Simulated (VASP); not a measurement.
# FeSi with SCAN: from relaxation to properties, part 8 of 10

How well does SCAN reproduce what experiment finds for FeSi? The cell is relaxed first, and properties follow on it. Left out of this account: 1 further run (phonons: its modes failed a check). The start is a computed cell from the Materials Project.

VASP 6.6.1, plane waves and PAW; the level of theory is named at each step.

Still holding for the runs below: The magnetic state follows from one typed start and may not be the lowest. The k-mesh is coarse for a metal.

So far. Step 20 (Volume scan with SCAN, volume scale 1.06 (run 2)): The run ends at a pressure of -11.99 GPa, with forces up to 0.19 eV/Å. Step 22 (Fit for SCAN): The fitted volume lies +0.07 % from the relaxed one. The atoms bear forces along the scan, since they were held; freeing them would lower the modulus. The moment of the cell changes from 2.82 to 4.27 μB along the scan, so one smooth curve joins unlike magnetic states and the fitted constants suffer. The relaxed cell has a = 4.415 Å (conventional setting).

### 24. Field gradients at the nuclei (SCAN)

Level of this step: SCAN, spin-polarised from a ferromagnetic start; plane waves and PAW (Fe, Si) (VASP).

Field gradients probe how far the charge around each nucleus departs from cubic symmetry; LASPH keeps the non-spherical terms inside the spheres.

File INCAR:

```
SYSTEM = FeSi
PREC = Accurate
ENCUT = 400
EDIFF = 1E-07
NELM = 100
ISMEAR = 0
SIGMA = 0.05
LREAL = .FALSE.
ALGO = Normal
METAGGA = SCAN
LASPH = .TRUE.
NBANDS = 39
ISPIN = 2
MAGMOM = 1.207 1.207 1.207 1.207 -0.087 -0.087 -0.087 -0.087
LMAXMIX = 4
LORBIT = 11
LWAVE = .FALSE.
LCHARG = .FALSE.
KPAR = 4
LEFG = .TRUE.
```

File POSCAR:

```
FeSi
1.0
    4.4148076307      0.0000000000      0.0000000000
    0.0000000000      4.4148076307      0.0000000000
    0.0000000000      0.0000000000      4.4148076307
Fe Si
4 4
Direct
    0.8598900321      0.6401099679      0.3598900321
    0.6401099679      0.3598900321      0.8598900321
    0.3598900321      0.8598900321      0.6401099679
    0.1401099679      0.1401099679      0.1401099679
    0.1551726265      0.3448273735      0.6551726265
    0.3448273735      0.6551726265      0.1551726265
    0.6551726265      0.1551726265      0.3448273735
    0.8448273735      0.8448273735      0.8448273735
```

File KPOINTS:

```
Automatic mesh
0
Gamma
5 5 5
0 0 0
```

PAW data sets: Fe and Si (PBE family, release 64).

The run is started by

```console
mpirun -np 4 vasp_std
```

The log of the run:

```text
[... set-up lines as in an earlier step ...]
 entering main loop
       N       E                     dE             d eps       ncg     rms          rms(c)
[... 16 cycles as in an earlier step ...]
DAV:  17    -0.115487173774E+03    0.18319E-05   -0.10791E-06  1940   0.759E-03    0.237E-03
DAV:  18    -0.115487177812E+03   -0.40381E-05   -0.22990E-07  1616   0.362E-03    0.130E-03
DAV:  19    -0.115487178455E+03   -0.64207E-06   -0.58542E-08  1205   0.188E-03    0.560E-04
DAV:  20    -0.115487178225E+03    0.22926E-06   -0.12801E-08  1075   0.970E-04    0.219E-04
DAV:  21    -0.115487178337E+03   -0.11154E-06   -0.36087E-09  1068   0.483E-04    0.928E-05
DAV:  22    -0.115487178533E+03   -0.19638E-06   -0.14402E-09  1047   0.277E-04    0.638E-05
DAV:  23    -0.115487178483E+03    0.50124E-07   -0.45602E-10  1026   0.171E-04
ion   1
     0.0000000    -1.6052310    -1.6052310     0.0000000     1.6052310     0.0000000
     0.0000445    -1.6052309    -1.6052309     0.0000000     1.6052309     0.0000000
     0.0000605    -1.6052309    -1.6052309     0.0000000     1.6052309     0.0000000
     0.0000823    -1.6052309    -1.6052309     0.0000000     1.6052309     0.0000000
     0.0001120    -1.6052309    -1.6052309     0.0000000     1.6052309     0.0000000

     0.0000000   -13.3449448   -13.3449448     0.0000000    13.3449448     0.0000000
     0.0000445   -13.3448514   -13.3448514     0.0000000    13.3448514     0.0000000
     0.0000605   -13.3448023   -13.3448023     0.0000000    13.3448023     0.0000000
     0.0000823   -13.3447248   -13.3447248     0.0000000    13.3447248     0.0000000
     0.0001120   -13.3446034   -13.3446034     0.0000000    13.3446034     0.0000000

ion   2
     0.0000000    -1.6052310     1.6052310     0.0000000    -1.6052310    -0.0000000
     0.0000445    -1.6052309     1.6052309     0.0000000    -1.6052309    -0.0000000
     0.0000605    -1.6052309     1.6052309     0.0000000    -1.6052309    -0.0000000
     0.0000823    -1.6052309     1.6052309     0.0000000    -1.6052309    -0.0000000
     0.0001120    -1.6052309     1.6052309     0.0000000    -1.6052309    -0.0000000

     0.0000000   -13.3449448    13.3449448     0.0000000   -13.3449448    -0.0000000
     0.0000445   -13.3448514    13.3448514     0.0000000   -13.3448514    -0.0000000
     0.0000605   -13.3448023    13.3448023     0.0000000   -13.3448023    -0.0000000
     0.0000823   -13.3447248    13.3447248     0.0000000   -13.3447248    -0.0000000
     0.0001120   -13.3446034    13.3446034     0.0000000   -13.3446034    -0.0000000

ion   3
     0.0000000     1.6052310    -1.6052310     0.0000000    -1.6052310     0.0000000
     0.0000445     1.6052309    -1.6052309     0.0000000    -1.6052309     0.0000000
     0.0000605     1.6052309    -1.6052309     0.0000000    -1.6052309     0.0000000
     0.0000823     1.6052309    -1.6052309     0.0000000    -1.6052309     0.0000000
     0.0001120     1.6052309    -1.6052309     0.0000000    -1.6052309     0.0000000

     0.0000000    13.3449448   -13.3449448     0.0000000   -13.3449448     0.0000000
     0.0000445    13.3448514   -13.3448514     0.0000000   -13.3448514     0.0000000
     0.0000605    13.3448023   -13.3448023     0.0000000   -13.3448023     0.0000000
     0.0000823    13.3447248   -13.3447248     0.0000000   -13.3447248     0.0000000
     0.0001120    13.3446034   -13.3446034     0.0000000   -13.3446034     0.0000000

ion   4
     0.0000000     1.6052310     1.6052310     0.0000000     1.6052310    -0.0000000
     0.0000445     1.6052309     1.6052309     0.0000000     1.6052309    -0.0000000
     0.0000605     1.6052309     1.6052309     0.0000000     1.6052309    -0.0000000
     0.0000823     1.6052309     1.6052309     0.0000000     1.6052309    -0.0000000
     0.0001120     1.6052309     1.6052309     0.0000000     1.6052309    -0.0000000

     0.0000000    13.3449448    13.3449448     0.0000000    13.3449448    -0.0000000
     0.0000445    13.3448514    13.3448514     0.0000000    13.3448514    -0.0000000
     0.0000605    13.3448023    13.3448023     0.0000000    13.3448023    -0.0000000
     0.0000823    13.3447248    13.3447248     0.0000000    13.3447248    -0.0000000
     0.0001120    13.3446034    13.3446034     0.0000000    13.3446034    -0.0000000

ion   5
     0.0000000    -1.1111322    -1.1111322    -0.0000000     1.1111322     0.0000000
     0.0000353    -1.1111322    -1.1111322    -0.0000000     1.1111322     0.0000000
     0.0000487    -1.1111322    -1.1111322    -0.0000000     1.1111322     0.0000000
     0.0000670    -1.1111322    -1.1111322    -0.0000000     1.1111322     0.0000000
     0.0000923    -1.1111322    -1.1111322    -0.0000000     1.1111322     0.0000000

     0.0000000   -13.5791529   -13.5791529    -0.0000000    13.5791529     0.0000000
     0.0000353   -13.5791298   -13.5791298    -0.0000000    13.5791298     0.0000000
     0.0000487   -13.5791155   -13.5791155    -0.0000000    13.5791155     0.0000000
     0.0000670   -13.5790918   -13.5790918    -0.0000000    13.5790918     0.0000000
     0.0000923   -13.5790524   -13.5790524    -0.0000000    13.5790524     0.0000000

ion   6
     0.0000000    -1.1111322     1.1111322     0.0000000    -1.1111322    -0.0000000
     0.0000353    -1.1111322     1.1111322     0.0000000    -1.1111322    -0.0000000
     0.0000487    -1.1111322     1.1111322     0.0000000    -1.1111322    -0.0000000
     0.0000670    -1.1111322     1.1111322     0.0000000    -1.1111322    -0.0000000
     0.0000923    -1.1111322     1.1111322     0.0000000    -1.1111322    -0.0000000

     0.0000000   -13.5791529    13.5791529     0.0000000   -13.5791529    -0.0000000
     0.0000353   -13.5791298    13.5791298     0.0000000   -13.5791298    -0.0000000
     0.0000487   -13.5791155    13.5791155     0.0000000   -13.5791155    -0.0000000
     0.0000670   -13.5790918    13.5790918     0.0000000   -13.5790918    -0.0000000
     0.0000923   -13.5790524    13.5790524     0.0000000   -13.5790524    -0.0000000

ion   7
     0.0000000     1.1111322    -1.1111322     0.0000000    -1.1111322     0.0000000
     0.0000353     1.1111322    -1.1111322     0.0000000    -1.1111322     0.0000000
     0.0000487     1.1111322    -1.1111322     0.0000000    -1.1111322     0.0000000
     0.0000670     1.1111322    -1.1111322     0.0000000    -1.1111322     0.0000000
     0.0000923     1.1111322    -1.1111322     0.0000000    -1.1111322     0.0000000

     0.0000000    13.5791529   -13.5791529     0.0000000   -13.5791529     0.0000000
     0.0000353    13.5791298   -13.5791298     0.0000000   -13.5791298     0.0000000
     0.0000487    13.5791155   -13.5791155     0.0000000   -13.5791155     0.0000000
     0.0000670    13.5790918   -13.5790918     0.0000000   -13.5790918     0.0000000
     0.0000923    13.5790524   -13.5790524     0.0000000   -13.5790524     0.0000000

ion   8
     0.0000000     1.1111322     1.1111322     0.0000000     1.1111322     0.0000000
     0.0000353     1.1111322     1.1111322     0.0000000     1.1111322     0.0000000
     0.0000487     1.1111322     1.1111322     0.0000000     1.1111322     0.0000000
     0.0000670     1.1111322     1.1111322     0.0000000     1.1111322     0.0000000
     0.0000923     1.1111322     1.1111322     0.0000000     1.1111322     0.0000000

     0.0000000    13.5791529    13.5791529     0.0000000    13.5791529     0.0000000
     0.0000353    13.5791298    13.5791298     0.0000000    13.5791298     0.0000000
     0.0000487    13.5791155    13.5791155     0.0000000    13.5791155     0.0000000
     0.0000670    13.5790918    13.5790918     0.0000000    13.5790918     0.0000000
     0.0000923    13.5790524    13.5790524     0.0000000    13.5790524     0.0000000

   1 F= -.11548718E+03 E0= -.11548520E+03  d E =-.395879E-02  mag=     4.1429
```

The job ended after 46 s (4 MPI ranks of Intel Xeon 6975P-C (Granite Rapids), shared host; peak memory 0.82 GiB).

OUTCAR, selected parts (step 24):

```text
   NELECT =      48.0000    total number of electrons

 E-fermi :  10.1339

 spin component 1
 k-point     1 :       0.0000    0.0000    0.0000
  band No.  band energies     occupation
    ...
     23       8.9622      1.00000
     24       8.9623      1.00000
     25       9.8838      1.00000
     26       9.8839      1.00000
     27       9.8841      1.00000
     28      13.0207      0.00000
     29      13.0208      0.00000
     30      13.0209      0.00000
     31      13.4828      0.00000
     32      13.4829      0.00000
    ...

 k-point     2 :       0.2000    0.0000    0.0000
  band No.  band energies     occupation
    ...
     22       8.8858      1.00000
     23       8.9881      1.00000
     24       9.1655      1.00000
     25       9.6116      1.00000
     26       9.7523      1.00000
     27      10.6475      0.00000
     28      12.1539      0.00000
     29      12.2551      0.00000
     30      12.5357      0.00000
     31      12.8098      0.00000
    ...

  Total       -0.0093918     -0.0093918     -0.0093918      0.0000000      0.0000000      0.0000000
  in kB       -0.1748740     -0.1748740     -0.1748740      0.0000000      0.0000000      0.0000000
  external PRESSURE =      -0.1748740 kB  Pullay stress =       0.0000000 kB

 POSITION                                       TOTAL-FORCE (eV/Angst)
 -----------------------------------------------------------------------------------
      3.79625      2.82596      1.58885         0.002652     -0.002652      0.002652
      2.82596      1.58885      3.79625        -0.002652      0.002652      0.002652
      1.58885      3.79625      2.82596         0.002652      0.002652     -0.002652
      0.61856      0.61856      0.61856        -0.002652     -0.002652     -0.002652
      0.68506      1.52235      2.89246         0.000680     -0.000680      0.000680
      1.52235      2.89246      0.68506        -0.000680      0.000680      0.000680
      2.89246      0.68506      1.52235         0.000680      0.000680     -0.000680
      3.72975      3.72975      3.72975        -0.000680     -0.000680     -0.000680
 -----------------------------------------------------------------------------------
    total drift:                               -0.000006     -0.000001     -0.000000

  FREE ENERGIE OF THE ION-ELECTRON SYSTEM (eV)
  ---------------------------------------------------
  free  energy   TOTEN  =      -115.4871784830 eV

  energy  without entropy=     -115.4832196934  energy(sigma->0) =     -115.48519909

 Electric field gradients after diagonalization (V/A^2)
 (convention: |V_zz| > |V_xx| > |V_yy|)
----------------------------------------------------------------------
 ion       V_xx      V_yy      V_zz     asymmetry (V_yy - V_xx)/ V_zz
----------------------------------------------------------------------
   1      13.869    13.869   -27.739       0.000
   2      13.869    13.869   -27.739       0.000
   3      13.869    13.869   -27.739       0.000
   4      13.869    13.869   -27.739       0.000
   5      15.057    15.057   -30.115       0.000
   6      15.057    15.057   -30.115       0.000
   7      15.057    15.057   -30.115       0.000
   8      15.057    15.057   -30.115       0.000
----------------------------------------------------------------------

[... 14 parts as in an earlier step ...]

[... 9 further parts left out ...]
```

Numbers from this step:

- SCF cycles: 23
- bands: 39
- irreducible k-points: 11
- free energy (TOTEN): -115.4872 eV
- energy at zero smearing: -115.4852 eV
- Fermi energy: 10.13 eV
- pressure: -0.01749 GPa
- moment of the cell, from the last line of the log: 4.143 μB

Electric field gradients, by row:

| atom | Vxx (V/Å²) | Vyy (V/Å²) | Vzz (V/Å²) | asymmetry |
| --- | --- | --- | --- | --- |
| Fe1 | 13.87 | 13.87 | -27.74 | 0 |
| Fe2 | 13.87 | 13.87 | -27.74 | 0 |
| Fe3 | 13.87 | 13.87 | -27.74 | 0 |
| Fe4 | 13.87 | 13.87 | -27.74 | 0 |
| Si5 | 15.06 | 15.06 | -30.11 | 0 |
| Si6 | 15.06 | 15.06 | -30.11 | 0 |
| Si7 | 15.06 | 15.06 | -30.11 | 0 |
| Si8 | 15.06 | 15.06 | -30.11 | 0 |

The largest gradient, -30.11 V/Å², sits on Si5 and like sites; the stable nuclei of Si have no quadrupole moment in their ground state, so NMR and NQR don't see it.

### 25. A semilocal run for the hybrid's start

A hybrid converges badly from random orbitals, so a cheap semilocal run writes a WAVECAR on the same mesh first.

INCAR: that of step 24 with these lines changed.

```diff
@@ -3,3 +3,3 @@
 ENCUT = 400
-EDIFF = 1E-07
+EDIFF = 1E-05
 NELM = 100
@@ -16,5 +16,5 @@
 LORBIT = 11
-LWAVE = .FALSE.
+LWAVE = .TRUE.
 LCHARG = .FALSE.
-KPAR = 4
-LEFG = .TRUE.
+KPAR = 2
+NCORE = 2
```

POSCAR is that of step 24.

File KPOINTS:

```
Automatic mesh
0
Gamma
3 3 3
0 0 0
```

The run is started by

```console
mpirun -np 4 vasp_std
```

The log of the run:

```text
[banner, memory and clock lines left out]
running    4 mpi-ranks, on    1 nodes
 distrk:  each k-point on    2 cores,    2 groups
 distr:  one band on    2 cores,    1 groups

 POSCAR found type information on POSCAR FeSi
 POSCAR found :  2 types and       8 ions
 [... a notice as in an earlier step ...]

 LDA part: xc-table for (None), standard interpolation
 POSCAR, INCAR and KPOINTS ok, starting setup
 FFT: planning ... GRIDC
 FFT: planning ... GRID_SOFT
 FFT: planning ... GRID
 WAVECAR not read
 entering main loop
       N       E                     dE             d eps       ncg     rms          rms(c)
DAV:   1     0.258884595070E+03    0.25888E+03   -0.16482E+04   624   0.115E+03
DAV:   2    -0.103271604416E+03   -0.36216E+03   -0.33931E+03   624   0.309E+02
DAV:   3    -0.128610776097E+03   -0.25339E+02   -0.23566E+02   723   0.981E+01
DAV:   4    -0.129568937292E+03   -0.95816E+00   -0.95172E+00   825   0.185E+01
DAV:   5    -0.129595831689E+03   -0.26894E-01   -0.26888E-01   795   0.285E+00    0.380E+01
DAV:   6    -0.128143743248E+03    0.14521E+01   -0.11123E+02   808   0.143E+02    0.317E+01
DAV:   7    -0.114624835948E+03    0.13519E+02   -0.38714E+01   752   0.904E+01    0.917E+00
DAV:   8    -0.115736264089E+03   -0.11114E+01   -0.41058E+00   701   0.117E+01    0.458E+00
DAV:   9    -0.115571662781E+03    0.16460E+00   -0.51584E-01   898   0.822E+00    0.157E+00
DAV:  10    -0.115559931577E+03    0.11731E-01   -0.72821E-02   803   0.194E+00    0.696E-01
DAV:  11    -0.115556626063E+03    0.33055E-02   -0.15933E-02   726   0.872E-01    0.259E-01
DAV:  12    -0.115556126767E+03    0.49930E-03   -0.14751E-03   724   0.286E-01    0.135E-01
DAV:  13    -0.115556088628E+03    0.38139E-04   -0.30173E-04   774   0.137E-01    0.619E-02
DAV:  14    -0.115556148257E+03   -0.59629E-04   -0.75647E-05   776   0.737E-02    0.165E-02
DAV:  15    -0.115556118551E+03    0.29706E-04   -0.17194E-05   455   0.356E-02    0.933E-03
DAV:  16    -0.115556139091E+03   -0.20539E-04   -0.44151E-06   382   0.152E-02    0.642E-03
DAV:  17    -0.115556131575E+03    0.75155E-05   -0.75544E-07   375   0.744E-03
   1 F= -.11555613E+03 E0= -.11555535E+03  d E =-.155360E-02  mag=     4.0740
 writing wavefunctions
```

The job ended after 18 s (4 MPI ranks; peak memory 0.64 GiB; 68 s of CPU time).

Parts of OUTCAR (step 25):

```text
   k-points           NKPTS =      4   k-points in BZ     NKDIM =      4   number of bands    NBANDS=     39

   NELECT =      48.0000    total number of electrons

 E-fermi :  10.1138

 spin component 1
 k-point     1 :       0.0000    0.0000    0.0000
  band No.  band energies     occupation
    ...
     23       8.9560      1.00000
     24       8.9560      1.00000
     25       9.8868      1.00000
     26       9.8869      1.00000
     27       9.8871      1.00000
     28      13.0232      0.00000
     29      13.0233      0.00000
     30      13.0234      0.00000
     31      13.4949      0.00000
     32      13.4949      0.00000
    ...

 k-point     2 :       0.3333    0.0000    0.0000
  band No.  band energies     occupation
    ...
     22       8.7820      1.00000
     23       9.0629      1.00000
     24       9.1362      1.00000
     25       9.5264      1.00000
     26       9.5592      1.00000
     27      11.0479      0.00000
     28      11.6657      0.00000
     29      11.8443      0.00000
     30      12.0701      0.00000
     31      13.3688      0.00000
    ...

  Total       -0.1945922     -0.1945922     -0.1945922      0.0000000      0.0000000      0.0000000
  in kB       -3.6232701     -3.6232701     -3.6232701      0.0000000      0.0000000      0.0000000
  external PRESSURE =      -3.6232701 kB  Pullay stress =       0.0000000 kB

 POSITION                                       TOTAL-FORCE (eV/Angst)
 -----------------------------------------------------------------------------------
      3.79625      2.82596      1.58885         0.022941     -0.022941      0.022941
      2.82596      1.58885      3.79625        -0.022941      0.022941      0.022941
      1.58885      3.79625      2.82596         0.022941      0.022941     -0.022941
      0.61856      0.61856      0.61856        -0.022941     -0.022941     -0.022941
      0.68506      1.52235      2.89246         0.007474     -0.007474      0.007474
      1.52235      2.89246      0.68506        -0.007474      0.007474      0.007474
      2.89246      0.68506      1.52235         0.007474      0.007474     -0.007474
      3.72975      3.72975      3.72975        -0.007474     -0.007474     -0.007474
 -----------------------------------------------------------------------------------
    total drift:                               -0.000006     -0.000001     -0.000000

  FREE ENERGIE OF THE ION-ELECTRON SYSTEM (eV)
  ---------------------------------------------------
  free  energy   TOTEN  =      -115.5561315751 eV

  energy  without entropy=     -115.5545779735  energy(sigma->0) =     -115.55535477

 magnetization (x)
# of ion       s       p       d       tot
------------------------------------------
    1        0.008  -0.004   1.189   1.193
    2        0.008  -0.004   1.189   1.193
    3        0.008  -0.004   1.189   1.193
    4        0.008  -0.004   1.189   1.193
    5       -0.020  -0.067   0.000  -0.087
    6       -0.020  -0.067   0.000  -0.087
    7       -0.020  -0.067   0.000  -0.087
    8       -0.020  -0.067   0.000  -0.087
--------------------------------------------------
tot         -0.051  -0.283   4.754   4.421

[... 7 parts as in an earlier step ...]

[... 10 further parts left out ...]
```

This step gave:

| Item | Value |
| --- | --- |
| SCF cycles | 17 |
| irreducible k-points | 4 |
| free energy (TOTEN) | -115.5561 eV |
| energy at zero smearing | -115.5554 eV |
| Fermi energy | 10.11 eV |
| pressure | -0.3623 GPa |
| moment of the cell, from the last line of the log | 4.074 μB |

The run ends at a pressure of -0.36 GPa, with forces up to 0.040 eV/Å.

(Continued in part 9 of 10.)

[Lines on the potential files, build, host, timing and source positions are cut from VASP's logs without a mark.]

[Logs are printed without paths, hosts, clocks, repeated set-up lines and the standing remarks that a program may print on its own settings, such as how far it seeks lower states.]

[Hosts, paths, dates, database ids (printed as entryN), source tags and the programs' standing remarks are cut or masked in the printed files.]

[A measured line is paired with the nearest computed mode of its activity, which favours agreement.]

[In band tables of VASP the shares of atoms and orbitals are scaled to a sum of 1 inside the atoms' spheres.]
